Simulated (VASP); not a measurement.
# A VASP study of BN (LDA): structure first, properties next, part 2 of 2

What structure and properties does LDA give BN, and how near are they to the measured ones? The start is a cell from a database of measured crystal structures.

VASP 6.6.1; LDA; plane waves and PAW (B, N).

So far, gap on the k-mesh (eV): step 2 (relaxing cell and atoms (LDA)) 4.23; step 3 (second relaxation) 4.23; step 6 (total and projected DOS (LDA)) 4.08. The relaxed cell has a = 2.491, c = 6.466 Å (conventional setting).

The database entry behind the starting cell differs from later determinations by our own check (about 0.3 % short, minor phase), so it need not match the best structure at ambient conditions.

## Step 7: Zone-centre phonons (LDA)

Zone-centre modes test whether the atoms sit at a minimum within this cell. IBRION = 8 takes the force constants from linear response, which needs tightly converged orbitals.

The input, INCAR:

```
SYSTEM = BN
PREC = Accurate
ENCUT = 520
EDIFF = 1E-08
NELM = 100
ISMEAR = 0
SIGMA = 0.05
LREAL = .FALSE.
ALGO = Normal
GGA = CA
NBANDS = 14
LORBIT = 11
LWAVE = .FALSE.
LCHARG = .FALSE.
KPAR = 4
IBRION = 8
LEPSILON = .TRUE.
ISIF = 2
```

The input, POSCAR:

```
BN
1.0
    2.4905852083      0.0000000000      0.0000000000
   -1.2452926041      2.1569100607      0.0000000000
    0.0000000000      0.0000000000      6.4663671138
B N
2 2
Direct
    0.3333333333      0.6666666667      0.2500000000
    0.6666666667      0.3333333333      0.7500000000
    0.3333333333      0.6666666667      0.7500000000
    0.6666666667      0.3333333333      0.2500000000
```

The input, KPOINTS:

```
Automatic mesh
0
Gamma
9 9 3
0 0 0
```

Potentials, in the order of the species: B and N (LDA family, release 64).

Started as:

```console
$ mpirun -np 4 vasp_std
```

Wall time 29 s (4 MPI ranks of Intel Xeon 6975P-C (Granite Rapids), shared host); peak memory 0.9 GiB; 1.9 min of CPU time.

Energies printed during the response cycles are not total energies of the cell.

This step gave:

```yaml
bands: 14
irreducible_k_points: 24
pressure_of_the_cell: 0.005967 GPa
largest_force_of_the_cell: 0 eV/Å
fermi_energy: 2.664 eV
valence_top_at_k: 0.3333, 0.3333, 0.3333
conduction_bottom_at_k: 0.4444, 0.1111, 0
least_direct_gap_at_k: 0.4444, 0.1111, 0
gap_on_the_k_mesh: 4.234 eV
least_direct_gap_on_the_k_mesh: 4.461 eV
```

Electronic dielectric tensor with local fields:

```
4.92 0.00 0.00
0.00 4.92 0.00
0.00 0.00 2.88
```

Ionic part of the static dielectric tensor:

```
1.79 0.00 0.00
0.00 1.79 0.00
0.00 0.00 0.55
```

Born effective charge (e), principal values of the symmetric part by kind of site:

| atom | atoms with these values | low | middle | high | mean |
| --- | --- | --- | --- | --- | --- |
| B1 | 2 | 0.82 | 2.70 | 2.70 | 2.08 |
| N3 | 2 | -2.70 | -2.70 | -0.82 | -2.08 |

In full for B1:

```
2.70 0.00 0.00
0.00 2.70 0.00
0.00 0.00 0.82
```

Lines of the infrared spectrum (strongest = 100):

| position (cm⁻¹) | lines merged | squared mode dipole, relative |
| --- | --- | --- |
| 49 | 2 | 0.0 |
| 117 | 1 | 0.0 |
| 750 | 1 | 4.6 |
| 811 | 1 | 0.0 |
| 1379 | 4 | 100 |

Transverse limit, no LO-TO splitting. Modes at Γ, with each element's share of the kinetic energy:

| mode | frequency (cm⁻¹) | symmetry | IR | B % | N % |
| --- | --- | --- | --- | --- | --- |
| 1 | -0.1 | acoustic | 1.5e-8 | 44 | 56 |
| 2 | -0.1 | acoustic | 6.8e-8 | 44 | 56 |
| 3 | -0.1 | acoustic | 6.8e-8 | 44 | 56 |
| 4 | 49.0 | E2g | 0 | 44 | 56 |
| 5 | 49.0 | E2g | 0 | 44 | 56 |
| 6 | 117.0 | Bg | 0 | 44 | 56 |
| 7 | 750.3 | A2u | 0.22 | 56 | 44 |
| 8 | 811.0 | Bg | 0 | 56 | 44 |
| 9 | 1378.7 | E1u | 2.4 | 56 | 44 |
| 10 | 1378.7 | E1u | 2.4 | 56 | 44 |
| 11 | 1379.0 | E2g | 0 | 56 | 44 |
| 12 | 1379.0 | E2g | 0 | 56 | 44 |

Displacements in mode 5 (49.0 cm⁻¹), the largest set to 1:
```
B1   0.65  1.00  0.00
B2  -0.65 -1.00  0.00
N3  -0.65 -1.00  0.00
N4   0.65  1.00  0.00
```

Displacements in mode 6 (117.0 cm⁻¹), the largest set to 1:
```
B1   0.00  0.00 -1.00
B2   0.00  0.00  1.00
N3   0.00  0.00  0.99
N4   0.00  0.00 -0.99
```

The Born charges sum to zero; the printed set may have that rule imposed, so this is no test. By the characters of their eigenvectors the optical modes sort into (cm⁻¹) Raman active: E2g 49, E2g 1379; infrared active: A2u 750, E1u 1379; silent: Bg 117, Bg 811. B labels carry no number here, since it depends on the setting of the axes. With a centre of inversion no mode is active in both.

## Step 8: Dielectric tensor and Born charges (LDA)

The response to a static field gives the electronic dielectric tensor and the Born charges. It needs tightly converged orbitals, hence the small EDIFF.

Edit INCAR of step 7 so:

```diff
@@ -6,3 +6,3 @@
 ISMEAR = 0
-SIGMA = 0.05
+SIGMA = 0.01
 LREAL = .FALSE.
@@ -15,4 +15,2 @@
 KPAR = 4
-IBRION = 8
 LEPSILON = .TRUE.
-ISIF = 2
```

POSCAR is that of step 7.

The input, KPOINTS:

```
Automatic mesh
0
Gamma
10 10 4
0 0 0
```

Started as:

```console
$ mpirun -np 4 vasp_std
```

The job ended after 21 s (4 MPI ranks; peak memory 0.88 GiB).

This step gave:

| Item | Value |
| --- | --- |
| irreducible k-points | 42 |
| Fermi energy | 2.603 eV |
| pressure | 0.005153 GPa |
| valence top at k | 0.3, 0.3, 0 |
| conduction bottom at k | 0.5, 0, 0 |
| least direct gap at k | 0.5, 0, 0 |
| gap on the k-mesh | 4.001 eV |
| least direct gap on the k-mesh | 4.447 eV |

Electronic dielectric tensor with local fields:

```
4.92 0.00 0.00
0.00 4.92 0.00
0.00 0.00 2.88
```

Born effective charge (e), principal values of the symmetric part by kind of site:

| atom | atoms with these values | low | middle | high | mean |
| --- | --- | --- | --- | --- | --- |
| B1 | 2 | 0.82 | 2.71 | 2.71 | 2.08 |
| N3 | 2 | -2.71 | -2.71 | -0.82 | -2.08 |

In full for N3:

```
-2.71  0.00  0.00
 0.00 -2.71  0.00
 0.00  0.00 -0.82
```

The Born charges sum to zero; the printed set may have that rule imposed, so this is no test. The mean dielectric constant is 4.241 here and 4.240 on the 9×9×3 mesh of an earlier step, a measure of its convergence. Born charges and mode vectors give each infrared mode its dipole; summed over the modes, dipole squared over frequency squared adds 1.38 to the electronic 4.24, for a mean static constant of 5.62. The Born charge of N depends strongly on direction, from -2.71 to -0.82 e, beside a nominal -3.

## Step 9: Independent-particle dielectric function (LDA)

LOPTICS sums transitions from filled to empty bands. The mesh is finer than in the run before. NBANDS is raised for it.

The input, INCAR:

```
SYSTEM = BN
PREC = Accurate
ENCUT = 520
EDIFF = 1E-06
NELM = 100
ISMEAR = 0
SIGMA = 0.05
LREAL = .FALSE.
ALGO = Normal
GGA = CA
NBANDS = 40
LORBIT = 11
LWAVE = .FALSE.
LCHARG = .FALSE.
KPAR = 4
LOPTICS = .TRUE.
NEDOS = 1500
CSHIFT = 0.1
```

POSCAR is that of step 8.

The input, KPOINTS:

```
Automatic mesh
0
Gamma
13 13 5
0 0 0
```

Started as:

```console
$ mpirun -np 4 vasp_std
```

Wall time 8.4 s (4 MPI ranks); peak memory 0.8 GiB.

These are independent-particle spectra without excitons or local fields, and fine structure depends on the mesh and on CSHIFT.

This step gave:

| Quantity | Value |
| --- | --- |
| bands | 40 |
| irreducible k-points | 63 |
| Fermi energy | 2.698 eV |
| pressure | 0.006925 GPa |
| valence top at k | 0.3077, 0.3077, 0 |
| conduction bottom at k | 0.4615, 0.07692, 0 |
| least direct gap at k | 0.4615, 0.07692, 0 |
| gap on the k-mesh | 4.080 eV |
| least direct gap on the k-mesh | 4.454 eV |

The imaginary dielectric function has structure finer than the step of the table below, so its rows give means over 0.5 eV, whole bins alone (the curve runs from 0 to 25.0 eV). Peaks (eV: height): xx 5.63: 13.6, 6.72: 5.55, 14.10: 9.54, 17.10: 5.23; zz 5.19: 1.94, 10.11: 10.6, 13.50: 4.81.

The imaginary dielectric function by photon energy; means over each step:

| photon energy (eV) | xx | zz |
| --- | --- | --- |
| 0.5 | 0.00878 | 0.00264 |
| 1.0 | 0.0185 | 0.00547 |
| 1.5 | 0.0300 | 0.00871 |
| 2.0 | 0.0457 | 0.0129 |
| 2.5 | 0.0686 | 0.0187 |
| 3.0 | 0.107 | 0.0282 |
| 3.5 | 0.186 | 0.0477 |
| 4.0 | 0.443 | 0.120 |
| 4.5 | 3.19 | 1.04 |
| 5.0 | 7.54 | 1.55 |
| 5.5 | 10.9 | 1.26 |
| 6.0 | 9.13 | 0.941 |
| 6.5 | 4.17 | 0.699 |
| 7.0 | 3.48 | 0.707 |
| 7.5 | 1.71 | 0.472 |
| 8.0 | 1.70 | 0.542 |
| 8.5 | 0.988 | 0.603 |
| 9.0 | 0.968 | 1.57 |
| 9.5 | 0.867 | 4.88 |
| 10.0 | 0.542 | 7.77 |
| 10.5 | 0.751 | 4.57 |
| 11.0 | 0.952 | 4.17 |
| 11.5 | 0.854 | 3.23 |
| 12.0 | 0.855 | 2.45 |
| 12.5 | 1.16 | 2.23 |
| 13.0 | 4.25 | 4.18 |
| 13.5 | 6.53 | 4.56 |
| 14.0 | 8.18 | 3.50 |
| 14.5 | 6.95 | 2.42 |
| 15.0 | 6.35 | 1.11 |
| 15.5 | 3.64 | 0.939 |
| 16.0 | 3.14 | 0.798 |
| 16.5 | 2.86 | 0.675 |
| 17.0 | 3.97 | 0.617 |
| 17.5 | 2.41 | 0.933 |
| 18.0 | 1.81 | 1.29 |
| 18.5 | 1.92 | 1.08 |
| 19.0 | 1.53 | 1.04 |
| 19.5 | 1.85 | 1.21 |
| 20.0 | 1.32 | 1.15 |
| 20.5 | 1.27 | 0.898 |
| 21.0 | 1.02 | 0.950 |
| 21.5 | 1.34 | 0.816 |
| 22.0 | 0.874 | 0.547 |
| 22.5 | 0.691 | 0.496 |
| 23.0 | 0.557 | 0.550 |
| 23.5 | 0.515 | 0.850 |
| 24.0 | 0.741 | 0.788 |
| 24.5 | 0.598 | 0.617 |

The real dielectric function by photon energy:

| photon energy (eV) | xx | zz |
| --- | --- | --- |
| 0 | 5.06 | 3.22 |
| 1 | 5.15 | 3.25 |
| 2 | 5.45 | 3.34 |
| 3 | 6.16 | 3.53 |
| 4 | 8.16 | 4.05 |
| 5 | 9.07 | 3.76 |
| 6 | -3.51 | 3.27 |
| 7 | -1.66 | 3.53 |
| 8 | 0.241 | 4.15 |
| 9 | 1.32 | 6.48 |
| 10 | 2.33 | 6.09 |
| 11 | 3.16 | 0.639 |
| 12 | 4.05 | 0.663 |
| 13 | 6.93 | 2.20 |
| 14 | 4.11 | -1.15 |
| 15 | -1.13 | -0.821 |
| 16 | -1.14 | 0.124 |
| 17 | 0.524 | 0.678 |
| 18 | -0.923 | 0.742 |
| 19 | -0.587 | 0.580 |
| 20 | -0.693 | 0.518 |
| 21 | -0.311 | 0.373 |
| 22 | -0.781 | 0.393 |
| 23 | -0.252 | 0.845 |
| 24 | -0.0753 | 0.665 |

Its static limit, 4.45, stands beside 4.24 from the response with local fields; local fields, the finite band count and the meshes make the difference. The mean of ε2 over directions passes 5 % of its top at 4.21 eV, against a least direct gap of 4.45 eV on this mesh; what lies under the gap is the tail of the broadening by CSHIFT. The indirect gap (4.02 eV in the band run) doesn't show, since phonons are left out.

## Step 10: Results

```
relaxed volume                                               : 8.684 Å³/atom
relaxed conventional cell a, b, c                            : 2.491, 2.491, 6.466 Å; angles 90.0, 90.0, 120.0°
space group after relaxing, within 0.02 Å                    : P6_3/mmc (No. 194)
band gap                                                     : 4.02 eV, indirect (least direct gap of that run 4.45 eV)
gap among the points of the DOS mesh alone, an upper bound   : 4.08 eV
highest zone-centre mode                                     : 1379 cm⁻¹
static dielectric constant from modes and Born charges, mean : 5.62
electronic dielectric constant, mean                         : 4.24
strongest peak of ε2, mean over directions                   : 5.63 eV
ε1 at zero frequency, no local fields, mean                  : 4.45
```

With LDA, BN relaxes to 8.684 Å³/atom in space group P6_3/mmc (held by the symmetry of the run) and has an indirect gap of 4.02 eV. Against the listed cell the volume lies -3.1 % (a -0.3 %, c -2.6 %). Zone-centre phonons (LDA): The infrared spectrum is led by the line at 1379 cm⁻¹. Zone-centre phonons (LDA): The highest mode in this list at Γ, 1379.0 cm⁻¹, has its largest share on B (56 % of the kinetic energy). Dielectric tensor and Born charges (LDA): The principal values of the electronic dielectric tensor with local fields are 2.88, 4.92 and 4.92. Dielectric tensor and Born charges (LDA): Mean Born effective charge: B1 2.08, N3 -2.08 e. Semilocal functionals usually underestimate gaps. Modes at Γ alone can't show that the crystal is stable at other wave vectors, and the LO-TO splitting is not included. The bonds form layers, and without a dispersion term the spacing between them, and what depends on it, is unreliable. No search among competing phases was made, and a listed structure need not be the one stable at ambient conditions. All values are for a static lattice at zero temperature.

Calculation against experiment:

| quantity | measured | LDA |
| --- | --- | --- |
| lattice constant a (Å) | 2.5069 | 2.491 (-0.7 %) |
| lattice constant c (Å) | 6.6706 | 6.466 (-3.1 %) |
| Raman mode, E2g low-frequency … (cm⁻¹) | 52.5 | 49 (-6.7 %) |
| Raman mode, E2g high-frequency in-plane … (cm⁻¹) | 1366 | 1379 (+0.9 %) |

Measured values from arxiv:2307.07533 (2023) and arxiv:1705.01298 (2017).

How well it matches: The lattice constant a is off by -0.7 %: good agreement. The lattice constant c is off by -3.1 %: a clear miss. The Raman mode is off by -6.7 %: fair agreement. The Raman mode is off by +0.9 %: good agreement. The grades are ours: good and fair within 0.7 and 1.5 % for the lattice constant a, 0.8 and 2 % for the lattice constant c and 3 and 7 % for the Raman mode. Zero-point motion and thermal expansion (measured at up to 300 K) are not in the computed lattice constants and Raman mode.

[Lines on the potential files, build, host, timing and source positions are cut from VASP's logs without a mark.]

[Logs are printed without paths, hosts, clocks, repeated set-up lines and the standing remarks that a program may print on its own settings, such as how far it seeks lower states.]

[Hosts, paths, dates, database ids (printed as entryN), source tags and the programs' standing remarks are cut or masked in the printed files.]

[A measured line is paired with the nearest computed mode of its activity, which favours agreement.]

[In band tables of VASP the shares of atoms and orbitals are scaled to a sum of 1 inside the atoms' spheres.]
